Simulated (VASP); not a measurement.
# TaAl3 (I4/mmm) in VASP: notebook

Runs on TaAl3. Level: PBEsol. Tasks: single point.

Program: VASP 6.6.1. These are calculated values, not measurements. Logs are shortened: lines on timing, memory, paths and dates and some standing lists are left out, and cuts for length are marked.

## Step 1: The cell of the first run

The structure is tetragonal, space group I4/mmm (No. 139). The conventional cell has a = 3.709 Å, b = 3.709 Å, c = 8.245 Å, α = 90.00°, β = 90.00°, γ = 90.00°. Ta (site symmetry 4/mmm) has 12 Al at 2.62 to 2.77 Å within 3.5 Å. Al (site symmetry 4/mmm) has 4 Ta at 2.62 Å and 8 Al at 2.77 Å within 3.5 Å. Within 3.5 Å of Al (site symmetry -4m2) lie 8 Al at 2.62 to 2.77 Å and 4 Ta at 2.77 Å.

## Step 2: Single point, PBEsol

File INCAR:

```
PREC = Accurate ; ENCUT = 520
EDIFF = 1E-6 ; ISMEAR = 1
SIGMA = 0.1 ; LREAL = False
LASPH = True ; NELM = 100
ALGO = Normal ; ISIF = 2
LWAVE = False ; LCHARG = True
GGA = PS ; LELF = True
LVHAR = True ; NBANDS = 18
```

File KPOINTS:

```
regular mesh
0
Gamma
  8 8 8
```

File POSCAR:

```
TaAl3
1.0
   -1.8543189121      1.8543189121      4.1227362212
    1.8543189121     -1.8543189121      4.1227362212
    1.8543189121      1.8543189121     -4.1227362212
Ta Al
1 3
Direct
    0.5000000000      0.5000000000      0.0000000000
    0.0000000000      0.0000000000      0.0000000000
    0.7500000000      0.2500000000      0.5000000000
    0.2500000000      0.7500000000      0.5000000000
```

Potentials or basis: VASP PAW PBE potentials, release 64 (Ta_pv, Al).

The run is started by

```sh
$ cat potpaw_PBE.64/Ta_pv/POTCAR potpaw_PBE.64/Al/POTCAR > POTCAR
$ mpirun -np 1 vasp_std > vasp.out
```

OUTCAR:

```text
PREC = Accurate
   ENCUT = 520
   EDIFF = 1E-6
   ISMEAR = 1
   LREAL = False
   LASPH = True
   NELM = 100
   ISIF = 2
   GGA = PS

 ion  position               nearest neighbor table
   1  0.500  0.500  0.000-   2 2.62   2 2.62   2 2.62   2 2.62   4 2.77   3 2.77   4 2.77   3 2.77
                             4 2.77   4 2.77   3 2.77   3 2.77
   2  0.000  0.000  0.000-   1 2.62   1 2.62   1 2.62   1 2.62   4 2.77   3 2.77   4 2.77   4 2.77
                             3 2.77   3 2.77   4 2.77   3 2.77
   3  0.750  0.250  0.500-   4 2.62   4 2.62   4 2.62   4 2.62   2 2.77   1 2.77   2 2.77   2 2.77
                             1 2.77   1 2.77   2 2.77   1 2.77
   4  0.250  0.750  0.500-   3 2.62   3 2.62   3 2.62   3 2.62   2 2.77   1 2.77   2 2.77   1 2.77
                             2 2.77   2 2.77   1 2.77   1 2.77

  LATTYP: Found a body centered tetragonal cell.
 ALAT       =     3.7086378242
 C/A-ratio  =     2.2233156305

  Lattice vectors:

 A1 = (  -1.8543189121,   1.8543189121,   4.1227362212)
 A2 = (   1.8543189121,  -1.8543189121,   4.1227362212)
 A3 = (   1.8543189121,   1.8543189121,  -4.1227362212)

Analysis of symmetry for initial positions (statically):
=====================================================================
 Subroutine PRICEL returns:
 Original cell was already a primitive cell.

 Routine SETGRP: Setting up the symmetry group for a
 body centered tetragonal supercell.

 Subroutine GETGRP returns: Found 16 space group operations
 (whereof 16 operations were pure point group operations)
 out of a pool of 16 trial point group operations.

The static configuration has the point symmetry D_4h.

Analysis of symmetry for dynamics (positions and initial velocities):
=====================================================================
 Subroutine PRICEL returns:
 Original cell was already a primitive cell.

 Routine SETGRP: Setting up the symmetry group for a
 body centered tetragonal supercell.

 Subroutine GETGRP returns: Found 16 space group operations
 (whereof 16 operations were pure point group operations)
 out of a pool of 16 trial point group operations.

The dynamic configuration has the point symmetry D_4h.

 Subroutine INISYM returns: Found 16 space group operations
 (whereof 16 operations are pure point group operations),
 and found     1 'primitive' translations

----------------------------------------------------------------------------------------

                                     Primitive cell

  volume of cell :      56.7041

  direct lattice vectors                    reciprocal lattice vectors
    -1.854318912  1.854318912  4.122736221     0.000000000  0.269640781  0.121278678
     1.854318912 -1.854318912  4.122736221     0.269640781  0.000000000  0.121278678
     1.854318912  1.854318912 -4.122736221     0.269640781  0.269640781  0.000000000

  length of vectors
     4.886097748  4.886097748  4.886097748     0.295659718  0.295659718  0.381329650

  position of ions in fractional coordinates (direct lattice)
     0.500000000  0.500000000  0.000000000
     0.000000000  0.000000000  0.000000000
     0.750000000  0.250000000  0.500000000
     0.250000000  0.750000000  0.500000000

  ion indices of the primitive-cell ions
   primitive index   ion index
                 1           1
                 2           2
                 3           3
                 4           4

----------------------------------------------------------------------------------------

 KPOINTS: regular mesh

Automatic generation of k-mesh.
 Grid dimensions read from file:
 generate k-points for:    8    8    8

 Generating k-lattice:

  Cartesian coordinates                     Fractional coordinates (reciprocal lattice)
     0.000000000  0.033705098  0.015159835     0.125000000  0.000000000 -0.000000000
     0.033705098  0.000000000  0.015159835     0.000000000  0.125000000 -0.000000000
     0.033705098  0.033705098  0.000000000     0.000000000  0.000000000  0.125000000

  Length of vectors
     0.036957465  0.036957465  0.047666206

  Shift w.r.t. Gamma in fractional coordinates (k-lattice)
     0.000000000  0.000000000  0.000000000

 Subroutine IBZKPT returns following result:
 ===========================================

 Found     59 irreducible k-points:

 Following reciprocal coordinates:
            Coordinates               Weight
  0.000000  0.000000  0.000000      1.000000
  0.125000  0.000000  0.000000      8.000000
  0.250000  0.000000  0.000000      8.000000
  0.375000 -0.000000  0.000000      8.000000
  0.500000  0.000000  0.000000      4.000000
  0.125000  0.125000  0.000000      8.000000
[... 16 lines left out ...]
  0.250000  0.125000  0.125000     16.000000
  0.375000  0.125000  0.125000      8.000000
 [... further k-points ...]
   k-points           NKPTS =     59   k-points in BZ     NKDIM =     59   number of bands    NBANDS=     18
   number of dos      NEDOS =    301   number of ions     NIONS =      4
   total plane-waves  NPLWV =  46656
   dimension x,y,z NGX =    36 NGY =   36 NGZ =   36
   dimension x,y,z NGXF=    72 NGYF=   72 NGZF=   72
   ions per type =               1   3
   NGX,Y,Z   is equivalent  to a cutoff of  12.25, 12.25, 12.25 a.u.
   NGXF,Y,Z  is equivalent  to a cutoff of  24.50, 24.50, 24.50 a.u.
 SYSTEM =  unknown system
   PREC   = accura    normal or accurate (medium, high low for compatibility)
   ISTART =      0    job   : 0-new  1-cont  2-samecut
   ICHARG =      2    charge: 1-file 2-atom 10-const
   ISPIN  =      1    spin polarized calculation?
   LNONCOLLINEAR =      F non collinear calculations
   LSORBIT =      F    spin-orbit coupling
   LASPH  =      T    aspherical Exc in radial PAW
   ENCUT  =  520.0 eV  38.22 Ry    6.18 a.u.   9.08  9.08  9.08*2*pi/ulx,y,z
   NELM   =    100;   NELMIN=  2; NELMDL= -5     # of ELM steps
   EDIFF  = 0.1E-05   stopping-criterion for ELM
   LREAL  =      F    real-space projection
   EDIFFG = 0.1E-04   stopping-criterion for IOM
   NSW    =      0    number of steps for IOM
   IBRION =     -1    ionic relax: 0-MD 1-quasi-New 2-CG
   NFREE  =      0    steps in history (QN), initial steepest desc. (CG)
   ISIF   =      2    stress and relaxation
   ISYM   =      2    0-nonsym 1-usesym 2-fastsym
   POTIM  = 0.5000    time-step for ionic-motion
   TEBEG  =    0.0;   TEEND  =   0.0 temperature during run
   PSTRESS=    0.0 pullay stress
   NELECT =      20.0000    total number of electrons
   NUPDOWN=      -1.0000    fix difference up-down
   EMIN   =  10.00;   EMAX   =-10.00  energy-range for DOS
   EFERMI =   0.00;   METHOD = LEGACY
   ISMEAR =     1;   SIGMA  =   0.10  broadening in eV -4-tet -1-fermi 0-gaus
   EFERMI_NEDOS =   21; number of points for ismear=-14 and -15
   IALGO  =     38    algorithm
   IMIX   =      4    mixing-type and parameters
     AMIX     =   0.40;   BMIX     =  1.00
     AMIX_MAG =   1.60;   BMIX_MAG =  1.00
  volume/ion in A,a.u.               =      14.18        95.66
  Fermi-wavevector in a.u.,A,eV,Ry     =   1.156680  2.185809 18.203363  1.337909
  Thomas-Fermi vector in A             =   2.293298
   LORBIT       =      0    0 simple, 1 ext, 2 COOP (PROOUT), +10 PAW based schemes
   GGA     = PS    functional components
   LHFCALC =     F    Hartree Fock is set to
   AEXX    =    0.0000 exact exchange contribution
   IVDW    =     0    specifies the selected vdW correction
   LEPSILON=     F    determine dielectric tensor
   LRPA    =     F    only Hartree local field effects (RPA)
 non-spin polarized calculation
 Methfessel and Paxton  Order N= 1 SIGMA  =   0.10
  energy-cutoff  :      520.00
  volume of cell :       56.70
 maximum number of plane-waves:      1547
   NGX = 19   NGY = 19   NGZ = 19

 number of electron      20.0000001 magnetization

 Free energy of the ion-electron system (eV)
  ---------------------------------------------------
  ext. energy  EPLUGINS =         0.00000000
  ---------------------------------------------------
  free energy    TOTEN  =       -25.83539487 eV

  energy without entropy =      -25.83545846  energy(sigma->0) =      -25.83541607

 E-fermi :   9.0408     XC(G=0): -11.6522

 val. band max:        9.0276925898   @ k =  -0.3750   0.3750   0.3750
 cond. band min:       9.0849414389   @ k =  -0.3750   0.5000   0.3750
 fundamental gap:      0.0572488491
 Fermi energy:         9.0408164103

 k-point     1 :       0.0000    0.0000    0.0000
  band No.  band energies     occupation
      1     -24.9169      2.00000
      2     -24.9169      2.00000
      3     -24.7251      2.00000
      4      -2.5157      2.00000
      5       4.7845      2.00000
      6       5.7982      2.00000
[... 10 lines left out ...]
     17      14.6195      0.00000
     18      16.2656      0.00000

 k-point     2 :       0.1250    0.0000    0.0000
  band No.  band energies     occupation
      1     -24.9286      2.00000
      2     -24.9162      2.00000
      3     -24.7246      2.00000
      4      -2.2813      2.00000
      5       4.4589      2.00000
      6       5.5017      2.00000
[... 10 lines left out ...]
     17      15.1992      0.00000
     18      16.5293      0.00000

 k-point     3 :       0.2500    0.0000    0.0000
  band No.  band energies     occupation
      1     -24.9567      2.00000
      2     -24.9144      2.00000
      3     -24.7235      2.00000
      4      -1.5979      2.00000
      5       3.6260      2.00000
      6       4.7047      2.00000
[... 10 lines left out ...]
     17      15.0114      0.00000
     18      15.8577      0.00000

 k-point     4 :       0.3750   -0.0000    0.0000
  band No.  band energies     occupation
      1     -24.9847      2.00000
      2     -24.9127      2.00000
      3     -24.7224      2.00000
      4      -0.5246      2.00000
      5       2.3432      2.00000
      6       4.0669      2.00000
[... 375 lines left out ...]
      4      -0.8776      2.00000
      5       3.9951      2.00000
      6       4.4581      2.00000
[... 10 lines left out ...]
     17      16.1856      0.00000
     18      16.9978      0.00000

 k-point    23 :       0.2500    0.1250    0.1250
  band No.  band energies     occupation
      1     -24.9796      2.00000
      2     -24.9498      2.00000
      3     -24.7187      2.00000
      4       0.1331      2.00000
      5       2.8157      2.00000
      6       4.4615      2.00000
[... 10 lines left out ...]
     17      16.3772      0.00000
     18      17.1656      0.00000

 k-point    24 :       0.3750    0.1250    0.1250
  band No.  band energies     occupation
      1     -24.9906      2.00000
      2     -24.9487      2.00000
      3     -24.7180      2.00000
      4       1.3491      2.00000
      5       1.4744      2.00000
      6       4.6328      2.00000
[... 10 lines left out ...]
     17      16.0103      0.00000
     18      17.5083      0.00000

 [... further k-points ...]

------------------------ aborting loop because EDIFF is reached ----------------------------------------

  FORCE on cell =-STRESS in cart. coord.  units (eV):
  Direction    XX          YY          ZZ          XY          YZ          ZX
  --------------------------------------------------------------------------------------
  -------------------------------------------------------------------------------------
  Total        5.7848629      5.7848629      5.5162859      0.0000000      0.0000000      0.0000000
  in kB      163.4516301    163.4516301    155.8629712      0.0000000      0.0000000      0.0000000
  external PRESSURE =     160.9220772 kB  Pullay stress =       0.0000000 kB

 VOLUME and BASIS-vectors are now :
 -----------------------------------------------------------------------------
  energy-cutoff  :      520.00
  volume of cell :       56.70
      direct lattice vectors                 reciprocal lattice vectors
    -1.854318912  1.854318912  4.122736221     0.000000000  0.269640781  0.121278678
     1.854318912 -1.854318912  4.122736221     0.269640781  0.000000000  0.121278678
     1.854318912  1.854318912 -4.122736221     0.269640781  0.269640781  0.000000000

 POSITION                                       TOTAL-FORCE (eV/Angst)
 -----------------------------------------------------------------------------------
      0.00000      0.00000      4.12274         0.000000      0.000000     -0.000000
      0.00000      0.00000      0.00000         0.000000      0.000000     -0.000000
      0.00000      1.85432      2.06137         0.000000      0.000000     -0.000000
      1.85432      0.00000      2.06137        -0.000000     -0.000000      0.000000
 -----------------------------------------------------------------------------------
    total drift:                               -0.000000      0.000000      0.000000

  FREE ENERGIE OF THE ION-ELECTRON SYSTEM (eV)
  ---------------------------------------------------
  free  energy   TOTEN  =       -25.8353948708 eV

  energy  without entropy=      -25.8354584611  energy(sigma->0) =      -25.83541607
```

It took 62 s on 1 thread of Intel Xeon Platinum 8259CL at 2.50GHz (Skylake/Cascade Lake), shared host; peak memory 0.23 GiB.

Results:

* Free energy: -25.8354 eV
* Pressure: 16.1 GPa
* Band gap on the k mesh: zero (band 10 reaches 9.32 eV, above the bottom of band 11 at 8.92 eV)

Caveat: the PAW data sets were made with another functional, which shifts forces and pressure a little; spin-orbit coupling is left out, which moves the levels of the heavy elements.

(Continued in part 2 of 2.)
